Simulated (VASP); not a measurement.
# CsBi2 (Fd-3m) in VASP: single point with r2SCAN

Aim: the single point of CsBi2 with r2SCAN.

All numbers are computed with VASP 6.6.1; they aren't measurements. Logs are shortened: lines on timing, memory, paths and dates and some standing lists are left out, and cuts for length are marked.

## (1) The cell of the first run

Symmetry: Fd-3m, No. 227, cubic system. The conventional cell has a = 9.792 Å, b = 9.792 Å, c = 9.792 Å, α = 90.00°, β = 90.00°, γ = 90.00°. Cs (site symmetry -43m) has 12 Bi at 4.06 Å and 4 Cs at 4.24 Å within 5.3 Å. Within 4.6 Å of Bi (site symmetry -3m) lie 6 Bi at 3.46 Å and 6 Cs at 4.06 Å.

## (2) Single point, r2SCAN

Contents of POSCAR:

```
CsBi2
1.0
    6.9236938611      0.0000000000      0.0000000000
    3.4618469305      5.9960947717      0.0000000000
    3.4618469305      1.9986982572      5.6531723649
Cs Bi
2 4
Direct
    0.5000000000      0.5000000000      0.5000000000
    0.7500000000      0.7500000000      0.7500000000
    0.6250000000      0.1250000000      0.1250000000
    0.1250000000      0.1250000000      0.1250000000
    0.1250000000      0.1250000000      0.6250000000
    0.1250000000      0.6250000000      0.1250000000
```

Contents of INCAR.step1:

```
SYSTEM = CsBi2
PREC = Accurate
ENCUT = 520
ISMEAR = 1
SIGMA = 0.05
LREAL = .FALSE.
LASPH = .TRUE.
NELM = 80
NBANDS = 48
GGA = PE
ALGO = Normal
EDIFF = 1E-4
LWAVE = .TRUE.
LCHARG = .FALSE.
```

Contents of INCAR.step2:

```
SYSTEM = CsBi2
PREC = Accurate
ENCUT = 520
EDIFF = 1E-6
ISMEAR = 1
SIGMA = 0.05
LREAL = .FALSE.
LASPH = .TRUE.
NELM = 80
ALGO = Normal
ISIF = 2
LWAVE = .FALSE.
LCHARG = .TRUE.
METAGGA = R2SCAN
LMIXTAU = .TRUE.
LELF = .TRUE.
LVHAR = .TRUE.
NBANDS = 48
ISTART = 1
```

Contents of KPOINTS:

```
regular mesh
0
G
  4 4 4
  0 0 0
```

Potentials or basis: VASP PAW PBE potentials, release 64 (Cs_sv, Bi_d).

Run with:

```
$ cat potpaw_PBE.64/Cs_sv/POTCAR potpaw_PBE.64/Bi_d/POTCAR > POTCAR
$ cp INCAR.step1 INCAR
$ mpirun -np 1 vasp_std > vasp.out
$ cp INCAR.step2 INCAR
$ mpirun -np 1 vasp_std > vasp.out
```

OUTCAR:

```text
SYSTEM = CsBi2
   PREC = Accurate
   ENCUT = 520
   EDIFF = 1E-6
   ISMEAR = 1
   LREAL = .FALSE.
   LASPH = .TRUE.
   NELM = 80
   ISIF = 2
   METAGGA = R2SCAN
   ISTART = 1

 ion  position               nearest neighbor table
   1  0.500  0.500  0.500-
   2  0.750  0.750  0.750-
   3  0.625  0.125  0.125-   5 3.46   5 3.46   6 3.46   6 3.46   4 3.46   4 3.46
   4  0.125  0.125  0.125-   5 3.46   5 3.46   6 3.46   6 3.46   3 3.46   3 3.46
   5  0.125  0.125  0.625-   4 3.46   4 3.46   6 3.46   6 3.46   3 3.46   3 3.46
   6  0.125  0.625  0.125-   5 3.46   5 3.46   4 3.46   4 3.46   3 3.46   3 3.46

  LATTYP: Found a face centered cubic cell.
 ALAT       =     9.7915817600

  Lattice vectors:

 A1 = (   6.9236938611,   0.0000000000,   0.0000000000)
 A2 = (   3.4618469305,   5.9960947717,   0.0000000000)
 A3 = (   3.4618469305,   1.9986982572,   5.6531723649)

Analysis of symmetry for initial positions (statically):
=====================================================================
 Subroutine PRICEL returns:
 Original cell was already a primitive cell.

 Routine SETGRP: Setting up the symmetry group for a
 face centered cubic supercell.

 Subroutine GETGRP returns: Found 48 space group operations
 (whereof 24 operations were pure point group operations)
 out of a pool of 48 trial point group operations.

The static configuration has the point symmetry T_d .
 The point group associated with its full space group is O_h .

Analysis of symmetry for dynamics (positions and initial velocities):
=====================================================================
 Subroutine PRICEL returns:
 Original cell was already a primitive cell.

 Routine SETGRP: Setting up the symmetry group for a
 face centered cubic supercell.

 Subroutine GETGRP returns: Found 48 space group operations
 (whereof 24 operations were pure point group operations)
 out of a pool of 48 trial point group operations.

The dynamic configuration has the point symmetry T_d .
 The point group associated with its full space group is O_h .

 Subroutine INISYM returns: Found 48 space group operations
 (whereof 24 operations are pure point group operations),
 and found     1 'primitive' translations

----------------------------------------------------------------------------------------

                                     Primitive cell

  volume of cell :     234.6922

  direct lattice vectors                    reciprocal lattice vectors
     6.923693861  0.000000000  0.000000000     0.144431574 -0.083387608 -0.058963943
     3.461846931  5.996094772  0.000000000     0.000000000  0.166775216 -0.058963943
     3.461846931  1.998698257  5.653172365     0.000000000  0.000000000  0.176891829

  length of vectors
     6.923693861  6.923693861  6.923693861     0.176891829  0.176891829  0.176891829

  position of ions in fractional coordinates (direct lattice)
     0.500000000  0.500000000  0.500000000
     0.750000000  0.750000000  0.750000000
     0.625000000  0.125000000  0.125000000
     0.125000000  0.125000000  0.125000000
     0.125000000  0.125000000  0.625000000
     0.125000000  0.625000000  0.125000000

  ion indices of the primitive-cell ions
   primitive index   ion index
                 1           1
                 2           2
                 3           3
                 4           4
                 5           5
                 6           6

----------------------------------------------------------------------------------------

 KPOINTS: regular mesh

Automatic generation of k-mesh.
 Grid dimensions read from file:
 generate k-points for:    4    4    4

 Generating k-lattice:

  Cartesian coordinates                     Fractional coordinates (reciprocal lattice)
     0.036107893 -0.020846902 -0.014740986     0.250000000 -0.000000000  0.000000000
     0.000000000  0.041693804 -0.014740986     0.000000000  0.250000000  0.000000000
     0.000000000  0.000000000  0.044222957     0.000000000  0.000000000  0.250000000

  Length of vectors
     0.044222957  0.044222957  0.044222957

  Shift w.r.t. Gamma in fractional coordinates (k-lattice)
     0.000000000  0.000000000  0.000000000

 Subroutine IBZKPT returns following result:
 ===========================================

 Found      8 irreducible k-points:

 Following reciprocal coordinates:
            Coordinates               Weight
  0.000000  0.000000  0.000000      1.000000
  0.250000  0.000000 -0.000000      8.000000
  0.500000  0.000000 -0.000000      4.000000
  0.250000  0.250000 -0.000000      6.000000
  0.500000  0.250000 -0.000000     24.000000
 -0.250000  0.250000  0.000000     12.000000
  0.500000  0.500000 -0.000000      3.000000
 -0.250000  0.500000  0.250000      6.000000
   k-points           NKPTS =      8   k-points in BZ     NKDIM =      8   number of bands    NBANDS=     48
   number of dos      NEDOS =    301   number of ions     NIONS =      6
   total plane-waves  NPLWV = 157464
   dimension x,y,z NGX =    54 NGY =   54 NGZ =   54
   dimension x,y,z NGXF=   108 NGYF=  108 NGZF=  108
   ions per type =               2   4
   NGX,Y,Z   is equivalent  to a cutoff of  12.97, 12.97, 12.97 a.u.
   NGXF,Y,Z  is equivalent  to a cutoff of  25.93, 25.93, 25.93 a.u.
 SYSTEM =  CsBi2
   PREC   = accura    normal or accurate (medium, high low for compatibility)
   ISTART =      1    job   : 0-new  1-cont  2-samecut
   ICHARG =      0    charge: 1-file 2-atom 10-const
   ISPIN  =      1    spin polarized calculation?
   LNONCOLLINEAR =      F non collinear calculations
   LSORBIT =      F    spin-orbit coupling
   LASPH  =      T    aspherical Exc in radial PAW
   ENCUT  =  520.0 eV  38.22 Ry    6.18 a.u.  12.87 12.87 12.87*2*pi/ulx,y,z
   NELM   =     80;   NELMIN=  2; NELMDL=  0     # of ELM steps
   EDIFF  = 0.1E-05   stopping-criterion for ELM
   LREAL  =      F    real-space projection
   EDIFFG = 0.1E-04   stopping-criterion for IOM
   NSW    =      0    number of steps for IOM
   IBRION =     -1    ionic relax: 0-MD 1-quasi-New 2-CG
   NFREE  =      0    steps in history (QN), initial steepest desc. (CG)
   ISIF   =      2    stress and relaxation
   ISYM   =      2    0-nonsym 1-usesym 2-fastsym
   POTIM  = 0.5000    time-step for ionic-motion
   TEBEG  =    0.0;   TEEND  =   0.0 temperature during run
   PSTRESS=    0.0 pullay stress
   NELECT =      78.0000    total number of electrons
   NUPDOWN=      -1.0000    fix difference up-down
   EMIN   =  10.00;   EMAX   =-10.00  energy-range for DOS
   EFERMI =   0.00;   METHOD = LEGACY
   ISMEAR =     1;   SIGMA  =   0.05  broadening in eV -4-tet -1-fermi 0-gaus
   EFERMI_NEDOS =   21; number of points for ismear=-14 and -15
   IALGO  =     38    algorithm
   IMIX   =      4    mixing-type and parameters
     AMIX     =   0.40;   BMIX     =  1.00
     AMIX_MAG =   1.60;   BMIX_MAG =  1.00
  volume/ion in A,a.u.               =      39.12       263.96
  Fermi-wavevector in a.u.,A,eV,Ry     =   1.133984  2.142919 17.495993  1.285919
  Thomas-Fermi vector in A             =   2.270687
   LORBIT       =      0    0 simple, 1 ext, 2 COOP (PROOUT), +10 PAW based schemes
   METAGGA = R2SCAN    functional components
   LHFCALC =     F    Hartree Fock is set to
   AEXX    =    0.0000 exact exchange contribution
   IVDW    =     0    specifies the selected vdW correction
   LEPSILON=     F    determine dielectric tensor
   LRPA    =     F    only Hartree local field effects (RPA)
 non-spin polarized calculation
 Methfessel and Paxton  Order N= 1 SIGMA  =   0.05
  energy-cutoff  :      520.00
  volume of cell :      234.69
 maximum number of plane-waves:      6352
 NGX is ok and might be reduce to    54
   NGX = 25   NGY = 25   NGZ = 25

 number of electron      78.0000019 magnetization

 Free energy of the ion-electron system (eV)
  ---------------------------------------------------
  ext. energy  EPLUGINS =         0.00000000
  ---------------------------------------------------
  free energy    TOTEN  =      -286.13239538 eV

  energy without entropy =     -286.12348177  energy(sigma->0) =     -286.12942418

 E-fermi :   4.2444     XC(G=0):  -9.6116

 val. band max:        4.2396312774   @ k =   0.5000   0.2500  -0.0000
 cond. band min:       4.2493640068   @ k =  -0.2500   0.5000   0.2500
 fundamental gap:      0.0097327294
 Fermi energy:         4.2444455395

 k-point     1 :       0.0000    0.0000    0.0000
  band No.  band energies     occupation
      1     -18.6522      2.00000
      2     -18.5811      2.00000
      3     -18.5811      2.00000
      4     -18.5811      2.00000
      5     -18.5713      2.00000
      6     -18.5713      2.00000
[... 40 lines left out ...]
     47       8.7711      0.00000
     48       8.7711      0.00000

 k-point     2 :       0.2500    0.0000   -0.0000
  band No.  band energies     occupation
      1     -18.6336      2.00000
      2     -18.5751      2.00000
      3     -18.5751      2.00000
      4     -18.5733      2.00000
      5     -18.5486      2.00000
      6     -18.5486      2.00000
[... 40 lines left out ...]
     47       8.9732      0.00000
     48       8.9732      0.00000

 k-point     3 :       0.5000    0.0000   -0.0000
  band No.  band energies     occupation
      1     -18.6162      2.00000
      2     -18.5730      2.00000
      3     -18.5730      2.00000
      4     -18.5397      2.00000
      5     -18.5210      2.00000
      6     -18.4879      2.00000
[... 40 lines left out ...]
     47       8.9214      0.00000
     48       9.0202      0.00000

 k-point     4 :       0.2500    0.2500   -0.0000
  band No.  band energies     occupation
      1     -18.6255      2.00000
      2     -18.5805      2.00000
      3     -18.5649      2.00000
      4     -18.5569      2.00000
      5     -18.5569      2.00000
      6     -18.5413      2.00000
[... 40 lines left out ...]
     47       8.8880      0.00000
     48       8.8880      0.00000

 k-point     5 :       0.5000    0.2500   -0.0000
  band No.  band energies     occupation
      1     -18.6005      2.00000
      2     -18.5684      2.00000
      3     -18.5601      2.00000
      4     -18.5480      2.00000
      5     -18.5223      2.00000
      6     -18.5071      2.00000
[... 40 lines left out ...]
     47       8.7009      0.00000
     48       8.7330      0.00000

 k-point     6 :      -0.2500    0.2500    0.0000
  band No.  band energies     occupation
      1     -18.6098      2.00000
      2     -18.5679      2.00000
      3     -18.5668      2.00000
      4     -18.5482      2.00000
      5     -18.5451      2.00000
      6     -18.5085      2.00000
[... 40 lines left out ...]
     47       8.8145      0.00000
     48       9.0637      0.00000

 k-point     7 :       0.5000    0.5000   -0.0000
  band No.  band energies     occupation
      1     -18.5862      2.00000
      2     -18.5862      2.00000
      3     -18.5306      2.00000
      4     -18.5306      2.00000
      5     -18.5109      2.00000
      6     -18.5109      2.00000
[... 40 lines left out ...]
     47       8.8502      0.00000
     48       8.8502      0.00000

 k-point     8 :      -0.2500    0.5000    0.2500
  band No.  band energies     occupation
      1     -18.5715      2.00000
      2     -18.5715      2.00000
      3     -18.5569      2.00000
      4     -18.5569      2.00000
      5     -18.5022      2.00000
      6     -18.5022      2.00000
[... 40 lines left out ...]
     47       8.6838      0.00000
     48       8.6838      0.00000

------------------------ aborting loop because EDIFF is reached ----------------------------------------

  FORCE on cell =-STRESS in cart. coord.  units (eV):
  Direction    XX          YY          ZZ          XY          YZ          ZX
  --------------------------------------------------------------------------------------
  -------------------------------------------------------------------------------------
  Total        0.0737879      0.0737879      0.0737879     -0.0000000     -0.0000000     -0.0000000
  in kB        0.5037290      0.5037290      0.5037290     -0.0000000     -0.0000000     -0.0000000
  external PRESSURE =       0.5037290 kB  Pullay stress =       0.0000000 kB

 VOLUME and BASIS-vectors are now :
 -----------------------------------------------------------------------------
  energy-cutoff  :      520.00
  volume of cell :      234.69
      direct lattice vectors                 reciprocal lattice vectors
     6.923693861  0.000000000  0.000000000     0.144431574 -0.083387608 -0.058963943
     3.461846931  5.996094772  0.000000000     0.000000000  0.166775216 -0.058963943
     3.461846931  1.998698257  5.653172365     0.000000000  0.000000000  0.176891829

 POSITION                                       TOTAL-FORCE (eV/Angst)
 -----------------------------------------------------------------------------------
      6.92369      3.99740      2.82659         0.000000      0.000000     -0.000000
     10.38554      5.99609      4.23988        -0.000000     -0.000000      0.000000
      5.19277      0.99935      0.70665         0.000000      0.000000      0.000000
      1.73092      0.99935      0.70665         0.000000      0.000000      0.000000
      3.46185      1.99870      3.53323         0.000000      0.000000      0.000000
      3.46185      3.99740      0.70665         0.000000      0.000000      0.000000
 -----------------------------------------------------------------------------------
    total drift:                                0.000000      0.000000      0.000000

  FREE ENERGIE OF THE ION-ELECTRON SYSTEM (eV)
  ---------------------------------------------------
  free  energy   TOTEN  =      -286.1323953840 eV

  energy  without entropy=     -286.1234817654  energy(sigma->0) =     -286.12942418
```

Run time: 7.5 min. Hardware: 1 thread of Oxide Virtual Turin-like, shared host; peak memory 0.41 GiB.

What came out:

```yaml
Free_energy: -286.1324 eV
Pressure: 0.1 GPa
Band_gap_on_the_k_mesh: zero (bands 39 and 40 overlap by 2.96 eV)
```

Caveat: the PAW data sets were made with another functional, which shifts forces and pressure a little; spin-orbit coupling is left out, which moves the levels of the heavy elements.
